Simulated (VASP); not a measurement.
# Cu3Sn (Fm-3m) in VASP: single point with r2SCAN+D3(BJ)

Aim: the single point of Cu3Sn with r2SCAN+D3(BJ).

Everything below comes from runs of VASP 6.6.1. Logs are shortened: lines on timing, memory, paths and dates and some standing lists are left out, and cuts for length are marked.

### Step 1. The cell of the first run

Symmetry: Fm-3m, No. 225, cubic system. Conventional cell: a = 6.166 Å, b = 6.166 Å, c = 6.166 Å, α = 90.00°, β = 90.00°, γ = 90.00°. Cu (site symmetry m-3m) has 8 Cu at 2.67 Å and 6 Sn at 3.08 Å within 3.5 Å. Within 3.5 Å of Cu (site symmetry -43m) lie 4 Sn at 2.67 Å and 10 Cu at 2.67 to 3.08 Å. Within 3.5 Å of Sn (site symmetry m-3m) lie 14 Cu at 2.67 to 3.08 Å.

### Step 2. Single point, r2SCAN+D3(BJ)

POSCAR

```
Cu3Sn
1.0
    0.0000000000      3.0830250000      3.0830250000
    3.0830250000      0.0000000000      3.0830250000
    3.0830250000      3.0830250000      0.0000000000
Cu Sn
3 1
Direct
    0.5000000000      0.5000000000      0.5000000000
    0.7500000000      0.7500000000      0.7500000000
    0.2500000000      0.2500000000      0.2500000000
    0.0000000000      0.0000000000      0.0000000000
```

INCAR.step1

```
SYSTEM = Cu3Sn
PREC = Accurate ; ENCUT = 660
ISMEAR = 1 ; SIGMA = 0.05
LREAL = .False. ; LASPH = .True.
NELM = 120 ; NBANDS = 32
GGA = PE ; ALGO = Normal
EDIFF = 1E-5 ; LWAVE = .True.
LCHARG = .False. ; GGA_COMPAT = .False.
```

INCAR.step2

```
SYSTEM = Cu3Sn
PREC = Accurate ; ENCUT = 660
EDIFF = 1E-6 ; ISMEAR = 1
SIGMA = 0.05 ; LREAL = .False.
LASPH = .True. ; NELM = 120
ALGO = Normal ; ISIF = 2
LWAVE = .False. ; LCHARG = .False.
METAGGA = R2SCAN ; LMIXTAU = .True.
IVDW = 12 ; VDW_S6 = 1.0
VDW_S8 = 0.78981345 ; VDW_A1 = 0.49484001
VDW_A2 = 5.73083694 ; NBANDS = 32
ISTART = 1 ; GGA_COMPAT = .False.
```

KPOINTS

```
regular mesh
0
Gamma
  6 6 6
  0 0 0
```

Potentials or basis: VASP PAW PBE potentials, release 64 (Cu, Sn_d).

The run is started by

```bash
$ cat potpaw_PBE.64/Cu/POTCAR potpaw_PBE.64/Sn_d/POTCAR > POTCAR
$ cp INCAR.step1 INCAR
$ mpirun -np 1 vasp_std > vasp.out
$ cp INCAR.step2 INCAR
$ mpirun -np 1 vasp_std > vasp.out
```

OUTCAR:

```text
SYSTEM = Cu3Sn
   PREC = Accurate
   ENCUT = 660
   EDIFF = 1E-6
   ISMEAR = 1
   LREAL = .False.
   LASPH = .True.
   NELM = 120
   ISIF = 2
   METAGGA = R2SCAN
   IVDW = 12
   ISTART = 1
 IVDW          = 12

 ion  position               nearest neighbor table
   1  0.500  0.500  0.500-   3 2.67   2 2.67   3 2.67   2 2.67   3 2.67   3 2.67   2 2.67   2 2.67
                             4 3.08   4 3.08   4 3.08   4 3.08   4 3.08   4 3.08
   2  0.750  0.750  0.750-   1 2.67   1 2.67   4 2.67   4 2.67   1 2.67   1 2.67   4 2.67   4 2.67

   3  0.250  0.250  0.250-   4 2.67   1 2.67   4 2.67   1 2.67   4 2.67   4 2.67   1 2.67   1 2.67

   4  0.000  0.000  0.000-   2 2.67   2 2.67   3 2.67   3 2.67   2 2.67   2 2.67   3 2.67   3 2.67
                             1 3.08   1 3.08   1 3.08   1 3.08   1 3.08   1 3.08

  LATTYP: Found a face centered cubic cell.
 ALAT       =     6.1660500000

  Lattice vectors:

 A1 = (   0.0000000000,   3.0830250000,   3.0830250000)
 A2 = (   3.0830250000,   0.0000000000,   3.0830250000)
 A3 = (   3.0830250000,   3.0830250000,   0.0000000000)

Analysis of symmetry for initial positions (statically):
=====================================================================
 Subroutine PRICEL returns:
 Original cell was already a primitive cell.

 Routine SETGRP: Setting up the symmetry group for a
 face centered cubic supercell.

 Subroutine GETGRP returns: Found 48 space group operations
 (whereof 48 operations were pure point group operations)
 out of a pool of 48 trial point group operations.

The static configuration has the point symmetry O_h .

Analysis of symmetry for dynamics (positions and initial velocities):
=====================================================================
 Subroutine PRICEL returns:
 Original cell was already a primitive cell.

 Routine SETGRP: Setting up the symmetry group for a
 face centered cubic supercell.

 Subroutine GETGRP returns: Found 48 space group operations
 (whereof 48 operations were pure point group operations)
 out of a pool of 48 trial point group operations.

The dynamic configuration has the point symmetry O_h .

 Subroutine INISYM returns: Found 48 space group operations
 (whereof 48 operations are pure point group operations),
 and found     1 'primitive' translations

----------------------------------------------------------------------------------------

                                     Primitive cell

  volume of cell :      58.6086

  direct lattice vectors                    reciprocal lattice vectors
     0.000000000  3.083025000  3.083025000    -0.162178380  0.162178380  0.162178380
     3.083025000  0.000000000  3.083025000     0.162178380 -0.162178380  0.162178380
     3.083025000  3.083025000  0.000000000     0.162178380  0.162178380 -0.162178380

  length of vectors
     4.360055768  4.360055768  4.360055768     0.280901194  0.280901194  0.280901194

  position of ions in fractional coordinates (direct lattice)
     0.500000000  0.500000000  0.500000000
     0.750000000  0.750000000  0.750000000
     0.250000000  0.250000000  0.250000000
     0.000000000  0.000000000  0.000000000

  ion indices of the primitive-cell ions
   primitive index   ion index
                 1           1
                 2           2
                 3           3
                 4           4

----------------------------------------------------------------------------------------

 KPOINTS: regular mesh

Automatic generation of k-mesh.
 Grid dimensions read from file:
 generate k-points for:    6    6    6

 Generating k-lattice:

  Cartesian coordinates                     Fractional coordinates (reciprocal lattice)
    -0.027029730  0.027029730  0.027029730     0.166666667  0.000000000  0.000000000
     0.027029730 -0.027029730  0.027029730     0.000000000  0.166666667  0.000000000
     0.027029730  0.027029730 -0.027029730     0.000000000  0.000000000  0.166666667

  Length of vectors
     0.046816866  0.046816866  0.046816866

  Shift w.r.t. Gamma in fractional coordinates (k-lattice)
     0.000000000  0.000000000  0.000000000

 Subroutine IBZKPT returns following result:
 ===========================================

 Found     16 irreducible k-points:

 Following reciprocal coordinates:
            Coordinates               Weight
  0.000000  0.000000  0.000000      1.000000
  0.166667  0.000000  0.000000      8.000000
  0.333333  0.000000  0.000000      8.000000
  0.500000  0.000000  0.000000      4.000000
  0.166667  0.166667  0.000000      6.000000
  0.333333  0.166667  0.000000     24.000000
[... 8 lines left out ...]
 -0.333333  0.333333  0.166667     24.000000
 -0.333333  0.500000  0.166667     12.000000
   k-points           NKPTS =     16   k-points in BZ     NKDIM =     16   number of bands    NBANDS=     32
   number of dos      NEDOS =    301   number of ions     NIONS =      4
   total plane-waves  NPLWV =  64000
   dimension x,y,z NGX =    40 NGY =   40 NGZ =   40
   dimension x,y,z NGXF=    80 NGYF=   80 NGZF=   80
   ions per type =               3   1
   NGX,Y,Z   is equivalent  to a cutoff of  15.25, 15.25, 15.25 a.u.
   NGXF,Y,Z  is equivalent  to a cutoff of  30.50, 30.50, 30.50 a.u.
 SYSTEM =  Cu3Sn
   PREC   = accura    normal or accurate (medium, high low for compatibility)
   ISTART =      1    job   : 0-new  1-cont  2-samecut
   ICHARG =      0    charge: 1-file 2-atom 10-const
   ISPIN  =      1    spin polarized calculation?
   LNONCOLLINEAR =      F non collinear calculations
   LSORBIT =      F    spin-orbit coupling
   LASPH  =      T    aspherical Exc in radial PAW
   ENCUT  =  660.0 eV  48.51 Ry    6.96 a.u.   9.13  9.13  9.13*2*pi/ulx,y,z
   NELM   =    120;   NELMIN=  2; NELMDL=  0     # of ELM steps
   EDIFF  = 0.1E-05   stopping-criterion for ELM
   LREAL  =      F    real-space projection
   EDIFFG = 0.1E-04   stopping-criterion for IOM
   NSW    =      0    number of steps for IOM
   IBRION =     -1    ionic relax: 0-MD 1-quasi-New 2-CG
   NFREE  =      0    steps in history (QN), initial steepest desc. (CG)
   ISIF   =      2    stress and relaxation
   ISYM   =      2    0-nonsym 1-usesym 2-fastsym
   POTIM  = 0.5000    time-step for ionic-motion
   TEBEG  =    0.0;   TEEND  =   0.0 temperature during run
   PSTRESS=    0.0 pullay stress
   NELECT =      47.0000    total number of electrons
   NUPDOWN=      -1.0000    fix difference up-down
   EMIN   =  10.00;   EMAX   =-10.00  energy-range for DOS
   EFERMI =   0.00;   METHOD = LEGACY
   ISMEAR =     1;   SIGMA  =   0.05  broadening in eV -4-tet -1-fermi 0-gaus
   EFERMI_NEDOS =   21; number of points for ismear=-14 and -15
   IALGO  =     38    algorithm
   IMIX   =      4    mixing-type and parameters
     AMIX     =   0.40;   BMIX     =  1.00
     AMIX_MAG =   1.60;   BMIX_MAG =  1.00
  volume/ion in A,a.u.               =      14.65        98.88
  Fermi-wavevector in a.u.,A,eV,Ry     =   1.520969  2.874215 31.474999  2.313347
  Thomas-Fermi vector in A             =   2.629748
   LORBIT       =      0    0 simple, 1 ext, 2 COOP (PROOUT), +10 PAW based schemes
   METAGGA = R2SCAN    functional components
   LHFCALC =     F    Hartree Fock is set to
   AEXX    =    0.0000 exact exchange contribution
   IVDW    =    12    specifies the selected vdW correction
   LEPSILON=     F    determine dielectric tensor
   LRPA    =     F    only Hartree local field effects (RPA)
 non-spin polarized calculation
 Methfessel and Paxton  Order N= 1 SIGMA  =   0.05
  energy-cutoff  :      660.00
  volume of cell :       58.61
 maximum number of plane-waves:      2285
 NGX is ok and might be reduce to    40
   NGX = 19   NGY = 19   NGZ = 19

 number of electron      47.0000016 magnetization

 Free energy of the ion-electron system (eV)
  ---------------------------------------------------
  ext. energy  EPLUGINS =         0.00000000
  ---------------------------------------------------
  free energy    TOTEN  =       -56.85781658 eV

  energy without entropy =      -56.85730764  energy(sigma->0) =      -56.85764693

 E-fermi :   8.5805     XC(G=0): -13.1575

 val. band max:        8.5802043920   @ k =   0.3333   0.1667   0.0000
 cond. band min:       9.0782788130   @ k =   0.1667   0.1667   0.0000
 fundamental gap:      0.4980744210
 Fermi energy:         8.5804670432

 k-point     1 :       0.0000    0.0000    0.0000
  band No.  band energies     occupation
      1     -13.5758      2.00000
      2     -13.5758      2.00000
      3     -13.5758      2.00000
      4     -13.5213      2.00000
      5     -13.5213      2.00000
      6      -2.9078      2.00000
[... 24 lines left out ...]
     31      14.2794      0.00000
     32      14.2794      0.00000

 k-point     2 :       0.1667    0.0000    0.0000
  band No.  band energies     occupation
      1     -13.5756      2.00000
      2     -13.5734      2.00000
      3     -13.5734      2.00000
      4     -13.5206      2.00000
      5     -13.5206      2.00000
      6      -2.5684      2.00000
[... 24 lines left out ...]
     31      14.3118      0.00000
     32      16.5268      0.00000

 k-point     3 :       0.3333    0.0000    0.0000
  band No.  band energies     occupation
      1     -13.5754      2.00000
      2     -13.5692      2.00000
      3     -13.5692      2.00000
      4     -13.5187      2.00000
      5     -13.5187      2.00000
      6      -1.6120      2.00000
[... 24 lines left out ...]
     31      16.3217      0.00000
     32      21.1208      0.00000

 k-point     4 :       0.5000    0.0000    0.0000
  band No.  band energies     occupation
      1     -13.5753      2.00000
      2     -13.5673      2.00000
      3     -13.5673      2.00000
      4     -13.5175      2.00000
      5     -13.5175      2.00000
      6      -0.6878      2.00000
[... 374 lines left out ...]
     31      18.5034      0.00000
     32      20.0665      0.00000

 k-point    15 :      -0.3333    0.3333    0.1667
  band No.  band energies     occupation
      1     -13.5726      2.00000
      2     -13.5709      2.00000
      3     -13.5593      2.00000
      4     -13.5234      2.00000
      5     -13.5150      2.00000
      6      -0.1431      2.00000
[... 24 lines left out ...]
     31      19.6952      0.00000
     32      20.1002      0.00000

 k-point    16 :      -0.3333    0.5000    0.1667
  band No.  band energies     occupation
      1     -13.5798      2.00000
      2     -13.5643      2.00000
      3     -13.5564      2.00000
      4     -13.5270      2.00000
      5     -13.5125      2.00000
      6       0.0893      2.00000
[... 24 lines left out ...]
     31      20.0731      0.00000
     32      21.3917      0.00000

------------------------ aborting loop because EDIFF is reached ----------------------------------------

 Edisp (eV)   -0.99162

 E8    (eV) :    -0.3476

  FORCE on cell =-STRESS in cart. coord.  units (eV):
  Direction    XX          YY          ZZ          XY          YZ          ZX
  --------------------------------------------------------------------------------------
  -------------------------------------------------------------------------------------
  Total      -2.65663    -2.65663    -2.65663    -0.00000    -0.00000     0.00000
  in kB     -72.62398   -72.62398   -72.62398    -0.00000    -0.00000     0.00000
  external pressure =      -72.62 kB  Pullay stress =        0.00 kB

 VOLUME and BASIS-vectors are now :
 -----------------------------------------------------------------------------
  energy-cutoff  :      660.00
  volume of cell :       58.61
      direct lattice vectors                 reciprocal lattice vectors
     0.000000000  3.083025000  3.083025000    -0.162178380  0.162178380  0.162178380
     3.083025000  0.000000000  3.083025000     0.162178380 -0.162178380  0.162178380
     3.083025000  3.083025000  0.000000000     0.162178380  0.162178380 -0.162178380

 POSITION                                       TOTAL-FORCE (eV/Angst)
 -----------------------------------------------------------------------------------
      3.08303      3.08303      3.08303         0.000000      0.000000      0.000000
      4.62454      4.62454      4.62454         0.000000      0.000000     -0.000000
      1.54151      1.54151      1.54151        -0.000000     -0.000000     -0.000000
      0.00000      0.00000      0.00000         0.000000      0.000000      0.000000
 -----------------------------------------------------------------------------------
    total drift:                               -0.000000      0.000000      0.000000

  FREE ENERGIE OF THE ION-ELECTRON SYSTEM (eV)
  ---------------------------------------------------
  free  energy   TOTEN  =       -57.8494381548 eV

  energy  without entropy=      -57.8489292132  energy(sigma->0) =      -57.84926851
```

It took 3.5 min on 1 thread of Intel Xeon 8481C, shared host; peak memory 0.28 GiB.

What came out:

```
Free energy                : -57.8494 eV
Pressure                   : -7.3 GPa
Band gap on the k mesh     : zero (an odd number of electrons rules out a gap without spin polarisation)
Dispersion energy per atom : -0.248 eV
```

Caveat: three body term missing; the cell stands under tension; the PAW data sets were made with another functional, which shifts forces and pressure a little; spin-orbit coupling is left out, which moves the levels of the heavy elements.

The gap in the log of VASP goes by the Fermi energy; the results here count the filled bands.